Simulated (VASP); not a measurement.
# Cd16Te16O (a cell with a defect) in VASP: further runs, part 2 of 2

VASP 6.6.1. Earlier steps stand in the parts before.

### Step 4. Single point, PBE

Input file INCAR:

```
SYSTEM = Cd16Te16O
PREC = Accurate
ENCUT = 520
EDIFF = 1E-6
ISMEAR = -1
SIGMA = 0.01
LREAL = Auto
LASPH = .True.
NELM = 120
ALGO = Normal
ISIF = 2
LWAVE = .False.
LCHARG = .True.
GGA = PE
LELF = .True.
LVHAR = .True.
NBANDS = 169
GGA_COMPAT = .False.
```

Input file KPOINTS:

```
Automatic mesh
0
Gamma
  1 1 1
  0.25 0.25 0.25
```

Input file POSCAR:

```
Cd16Te16O
1.0
   -6.5562488700      6.5562488700     -6.5562488700
    6.5562488700      6.5562488700      6.5562488700
    6.5562488700     -6.5562488700     -6.5562488700
Cd Te O
16 16 1
Direct
   -0.0078729247     -0.0096581868     -0.0113466336
   -0.0088323212      0.2354778691      0.7433524584
    0.0081784215      0.4982352006      0.4965098448
    0.0091388809      0.7442434675      0.2521535194
    0.2367180060     -0.0093574127      0.7431449641
    0.2548233622      0.2543183430      0.5152597517
    0.2982564870      0.4999592085      0.2521284823
    0.2561463454      0.7627185420      0.0072535628
    0.5000200081      0.0070339975      0.4955929163
    0.5002202066      0.2996230715      0.2522924012
    0.5002846278      0.4994046338      0.0499561480
    0.5000928691      0.7441519199      0.7610507893
    0.7437495037      0.0066868041      0.2511956317
    0.7631872768      0.2536989373      0.0061249610
    0.7450888268      0.4996015460      0.7604628204
    0.7019265096      0.7019419615      0.4540654494
   -0.0205800680     -0.0213594448      0.7314547060
   -0.0005926695      0.2483246468      0.5014933962
    0.0205376180      0.4989847643      0.2518451241
    0.0006467863      0.7488993645      0.0020749530
    0.2504493900     -0.0005094012      0.5017792142
    0.2344247918      0.2341786355      0.2519528875
    0.2341987200      0.4989110934     -0.0141150734
    0.2495480790      0.7487014086      0.7515022613
    0.4998874722      0.0204003469      0.2515819600
    0.4999994789      0.2335569583     -0.0135199010
    0.4999711040      0.4990679185      0.7725509316
    0.5000114026      0.7652709350      0.5183756697
    0.7505215844     -0.0007973805      0.0020412657
    0.7495740968      0.2491127332      0.7512589149
    0.7659639447      0.5000412936      0.5177265636
    0.7662530550      0.7650422508      0.2520301009
    0.5002014968      0.5013375942      0.2521465508
```

Potentials or basis: VASP PAW PBE potentials, release 64 (Cd, Te, O).

Launch:

```sh
$ cat potpaw_PBE.64/Cd/POTCAR potpaw_PBE.64/Te/POTCAR potpaw_PBE.64/O/POTCAR > POTCAR
$ mpirun -np 1 vasp_std > vasp.out
```

OUTCAR:

```text
SYSTEM = Cd16Te16O
   PREC = Accurate
   ENCUT = 520
   EDIFF = 1E-6
   ISMEAR = -1
   LREAL = Auto
   LASPH = .True.
   NELM = 120
   ISIF = 2
   GGA = PE

 ion  position               nearest neighbor table
   1  0.992  0.990  0.989-  20 2.83  29 2.83  17 2.83  22 2.85
   2  0.991  0.235  0.743-  30 2.83  18 2.83  17 2.83  23 2.84
   3  0.008  0.498  0.497-  18 2.83  24 2.83  19 2.83  31 2.85
   4  0.009  0.744  0.252-  21 2.83  20 2.83  19 2.83  32 2.85
   5  0.237  0.991  0.743-  21 2.83  24 2.83  17 2.83  26 2.85
   6  0.255  0.254  0.515-  18 2.83  21 2.83  27 2.83  22 2.84
   7  0.298  0.500  0.252-  33 2.29  22 2.86  23 2.86  28 2.86  19 3.15  10 3.73  16 3.74  11 3.75
[... 16 lines left out ...]
  20  0.001  0.749  0.002-   1 2.83   4 2.83  15 2.83   8 2.83
  21  0.250  0.999  0.502-   4 2.83   6 2.83   5 2.83   9 2.83
  22  0.234  0.234  0.252-   6 2.84   1 2.85  10 2.86   7 2.86
[... 9 lines left out ...]
  32  0.766  0.765  0.252-  13 2.84   4 2.85  16 2.86  11 2.86
  33  0.500  0.501  0.252-  16 2.29   7 2.29  11 2.29  10 2.29

  LATTYP: Found a body centered cubic cell.
 ALAT       =    13.1124977400

  Lattice vectors:

 A1 = (  -6.5562488700,   6.5562488700,  -6.5562488700)
 A2 = (   6.5562488700,   6.5562488700,   6.5562488700)
 A3 = (   6.5562488700,  -6.5562488700,  -6.5562488700)

Analysis of symmetry for initial positions (statically):
=====================================================================
 Subroutine PRICEL returns:
 Original cell was already a primitive cell.

 Routine SETGRP: Setting up the symmetry group for a
 body centered cubic supercell.

 Subroutine GETGRP returns: Found  1 space group operations
 (whereof  1 operations were pure point group operations)
 out of a pool of 48 trial point group operations.

The static configuration has the point symmetry C_1 .

Analysis of symmetry for dynamics (positions and initial velocities):
=====================================================================
 Subroutine PRICEL returns:
 Original cell was already a primitive cell.

 Routine SETGRP: Setting up the symmetry group for a
[... 169 lines left out ...]
   GGA     = PE    functional components
   LHFCALC =     F    Hartree Fock is set to
   AEXX    =    0.0000 exact exchange contribution
   IVDW    =     0    specifies the selected vdW correction
   LEPSILON=     F    determine dielectric tensor
   LRPA    =     F    only Hartree local field effects (RPA)
 non-spin polarized calculation
  energy-cutoff  :      520.00
  volume of cell :     1127.27
 maximum number of plane-waves:     30284
 NGX is ok and might be reduce to    84
   NGX = 43   NGY = 43   NGZ = 43

 number of electron     294.0000017 magnetization

 Free energy of the ion-electron system (eV)
  ---------------------------------------------------
  ext. energy  EPLUGINS =         0.00000000
  ---------------------------------------------------
  free energy    TOTEN  =       -79.61591563 eV

  energy without entropy =      -79.57779034  energy(sigma->0) =      -79.59685298

 E-fermi :   1.8458     XC(G=0):  -8.4843

 val. band max:        1.8398370777   @ k =   0.2500   0.2500   0.2500
 cond. band min:       4.0595752065   @ k =   0.2500   0.2500   0.2500
 fundamental gap:      2.2197381288
 Fermi energy:         1.8457617820

 k-point     1 :       0.2500    0.2500    0.2500
  band No.  band energies     occupation
      1     -14.6166      2.00000
      2      -8.7289      2.00000
      3      -8.7287      2.00000
      4      -8.7278      2.00000
      5      -8.6698      2.00000
      6      -8.5095      2.00000
[... 151 lines left out ...]
    158       5.0473      0.00000
    159       5.0518      0.00000
 [bands above 159 left out]

------------------------ aborting loop because EDIFF is reached ----------------------------------------

  FORCE on cell =-STRESS in cart. coord.  units (eV):
  Direction    XX          YY          ZZ          XY          YZ          ZX
  --------------------------------------------------------------------------------------
  -------------------------------------------------------------------------------------
  Total        9.8384859      9.7847421      9.7839649      0.0590906      0.1583454      0.0483221
  in kB       13.9833931     13.9070073     13.9059027      0.0839852      0.2250555      0.0686800
  external PRESSURE =      13.9321010 kB  Pullay stress =       0.0000000 kB

 VOLUME and BASIS-vectors are now :
 -----------------------------------------------------------------------------
  energy-cutoff  :      520.00
  volume of cell :     1127.27
      direct lattice vectors                 reciprocal lattice vectors
    -6.556248870  6.556248870 -6.556248870     0.000000000  0.076263121 -0.076263121
     6.556248870  6.556248870  6.556248870     0.076263121  0.076263121  0.000000000
     6.556248870 -6.556248870 -6.556248870     0.076263121  0.000000000 -0.076263121

 POSITION                                       TOTAL-FORCE (eV/Angst)
 -----------------------------------------------------------------------------------
      6.47015      6.51570     -6.49356         0.006576      0.004326      0.001397
     -0.08089      3.16859     -9.82809         0.001862      0.006213     -0.000189
      6.46818      0.06493     -0.04231         0.009127     -0.000225      0.008764
      6.47271      3.28618      3.16635         0.004482     -0.004516      0.007232
      9.81516      3.17464      0.07067         0.005098      0.000932      0.001720
      3.37486     -0.04011     -3.38148        -0.005229      0.005713      0.005135
[... 25 lines left out ...]
      1.64443      8.38718     -1.66031        -0.003676      0.015893     -0.000987
      1.66058      4.91320     -1.64569         0.000669      0.001002      0.003983
 -----------------------------------------------------------------------------------
    total drift:                                0.012342     -0.052581     -0.057015

  FREE ENERGIE OF THE ION-ELECTRON SYSTEM (eV)
  ---------------------------------------------------
  free  energy   TOTEN  =       -79.6159156293 eV

  energy  without entropy=      -79.5777903367  energy(sigma->0) =      -79.59685298
```

stdout:

```text
POSCAR found type information on POSCAR CdTeO
 POSCAR found :  3 types and      33 ions
 scaLAPACK will be used
 LDA part: xc-table for (Slater+PW92), standard interpolation
 POSCAR, INCAR and KPOINTS ok, starting setup
 FFT: planning ... GRIDC
 FFT: planning ... GRID_SOFT
 FFT: planning ... GRID
 WAVECAR not read
 entering main loop
```

Wall time 7.9 min (1 thread of Oxide Virtual Turin-like, shared host); peak memory 1.1 GiB.

Results:

```
Free energy            : -79.6159 eV
Pressure               : 1.4 GPa
Largest force          : 0.076 eV/Å
Band gap on the k mesh : zero (filled and empty bands touch)
```

Forces on the atoms (eV/Å):
```
Cd   0.007  0.004  0.001
Cd   0.002  0.006  0.000
Cd   0.009  0.000  0.009
Cd   0.004 -0.005  0.007
Cd   0.005  0.001  0.002
Cd  -0.005  0.006  0.005
Cd   0.037 -0.037  0.040
Cd  -0.003 -0.008  0.008
Cd   0.008 -0.009 -0.008
Cd  -0.044 -0.044 -0.044
Cd  -0.039  0.037  0.036
Cd   0.002  0.006  0.008
Cd  -0.005  0.008 -0.010
Cd   0.010  0.001  0.001
Cd  -0.009  0.006  0.005
Cd   0.036  0.041 -0.039
Te  -0.011  0.005 -0.002
Te   0.002 -0.011 -0.005
Te  -0.010  0.000  0.005
Te   0.002 -0.001 -0.007
Te   0.006 -0.008 -0.014
Te  -0.002 -0.007 -0.003
Te  -0.002 -0.003  0.016
Te   0.006 -0.002 -0.006
Te   0.001  0.010  0.007
Te  -0.011  0.003  0.001
Te  -0.007 -0.004 -0.003
Te   0.008  0.003  0.005
Te   0.003 -0.007 -0.007
Te   0.004 -0.009 -0.006
Te  -0.001 -0.002 -0.009
Te  -0.004  0.016 -0.001
O    0.001  0.001  0.004
```

Caveat: the k points lie up to 0.68 Å⁻¹ apart; spin-orbit coupling is left out, which moves the levels of the heavy elements.

### Step 5. Single point, PBE

Input file INCAR:

```
SYSTEM = Cd16Te16O
PREC = Accurate ; ENCUT = 520
EDIFF = 1E-6 ; ISMEAR = -1
SIGMA = 0.01 ; LREAL = Auto
LASPH = .True. ; NELM = 120
ALGO = Normal ; ISIF = 2
LWAVE = .False. ; LCHARG = .False.
GGA = PE ; NBANDS = 169
GGA_COMPAT = .False.
```

KPOINTS is that of step 4.

Input file POSCAR:

```
Cd16Te16O
1.0
   -6.5562488700      6.5562488700     -6.5562488700
    6.5562488700      6.5562488700      6.5562488700
    6.5562488700     -6.5562488700     -6.5562488700
Cd Te O
16 16 1
Direct
    0.0085029567     -0.0051503536     -0.0002078170
   -0.0082699728      0.2415401751      0.7363777056
   -0.0081791434      0.4865527626      0.4915433450
    0.0086080472      0.7500585468      0.2448552567
    0.2553768982      0.0135191634      0.7550702541
    0.2368163611      0.2416199463      0.4914352039
    0.2553426560      0.5050861500      0.2633642399
    0.2986536263      0.7499684038      0.0000327931
    0.5002272740     -0.0050730991      0.5083338150
    0.5002385610      0.2583962314      0.2446666580
    0.5002650243      0.5485362242     -0.0001104290
    0.5001888374      0.7501836946      0.7984621395
    0.7018167082     -0.0482014954      0.2015649537
    0.7452741037      0.2585442581     -0.0000880076
    0.7635432393      0.5051871986      0.7549174228
    0.7449865917      0.7500071455      0.5081340056
    0.0001671688     -0.0000766444      0.7498050482
   -0.0204347032      0.2293162645      0.4792016841
    0.0003087894      0.5000919070      0.2500114826
    0.0208197557      0.7499668785     -0.0000823642
    0.2502486609      0.0000544519      0.4999630986
    0.2501936752      0.2499297285      0.2497793376
    0.2344969708      0.4842167469     -0.0001482555
    0.2344442730      0.7500328461      0.7343340827
    0.5001465876      0.0157872287      0.2656551840
    0.5003235943      0.2708155281     -0.0001378837
    0.5001295810      0.4844529338      0.7341396118
    0.5001808298      0.7500346002      0.5206320821
    0.7659555181      0.0158404603     -0.0000884652
    0.7501904058      0.2501067352      0.7498376126
    0.7501972694      0.5000456153      0.4998297906
    0.7659667288      0.7501790425      0.2656377198
    0.5003296191      0.7502223600      0.0001166826
```

Launch:

```sh
$ cat potpaw_PBE.64/Cd/POTCAR potpaw_PBE.64/Te/POTCAR potpaw_PBE.64/O/POTCAR > POTCAR
$ mpirun -np 1 vasp_std > vasp.out
```

Run time: 14 min. Hardware: 1 thread of Oxide Virtual Turin-like, shared host; peak memory 1.1 GiB.

Results (log left out):

```
Free energy            : -79.6145 eV
Pressure               : 1.4 GPa
Largest force          : 0.072 eV/Å
Band gap on the k mesh : zero (filled and empty bands touch)
```

Forces in eV/Å, atoms in the order of the input:
```
Cd   0.003 -0.005  0.001
Cd   0.003  0.001 -0.001
Cd   0.002 -0.002 -0.003
Cd   0.003 -0.003  0.002
Cd   0.002 -0.003 -0.002
Cd   0.006 -0.003  0.000
Cd   0.001  0.000  0.002
Cd   0.042 -0.041  0.041
Cd   0.000 -0.001  0.002
Cd   0.002 -0.004 -0.001
Cd  -0.037 -0.042 -0.039
Cd  -0.037  0.038  0.040
Cd   0.041  0.039 -0.039
Cd   0.002 -0.005  0.000
Cd   0.003 -0.003  0.000
Cd   0.001 -0.002  0.001
Te  -0.012  0.008 -0.002
Te   0.001 -0.001  0.003
Te  -0.007  0.014 -0.007
Te   0.001  0.000  0.002
Te  -0.008  0.011 -0.007
Te  -0.011  0.010 -0.003
Te   0.001 -0.009  0.000
Te   0.002 -0.003  0.006
Te   0.007 -0.001  0.000
Te   0.001 -0.001  0.002
Te  -0.003 -0.003  0.000
Te   0.002 -0.003 -0.001
Te   0.001  0.000 -0.001
Te  -0.005  0.014  0.003
Te  -0.008  0.011  0.003
Te   0.001 -0.002 -0.004
O    0.000 -0.006  0.002
```

Levels at points of the mesh, in eV from the Fermi level:
```
           k point  band 146  band 147  band 148  band 149  band 150  band 151
(0.25, 0.25, 0.25)     -0.01     -0.01     -0.01      2.22      2.22      2.22
```

Caveat: the k points lie up to 0.68 Å⁻¹ apart; spin-orbit coupling is left out, which moves the levels of the heavy elements.

The gap in the log of VASP goes by the Fermi energy; the results here count the filled bands.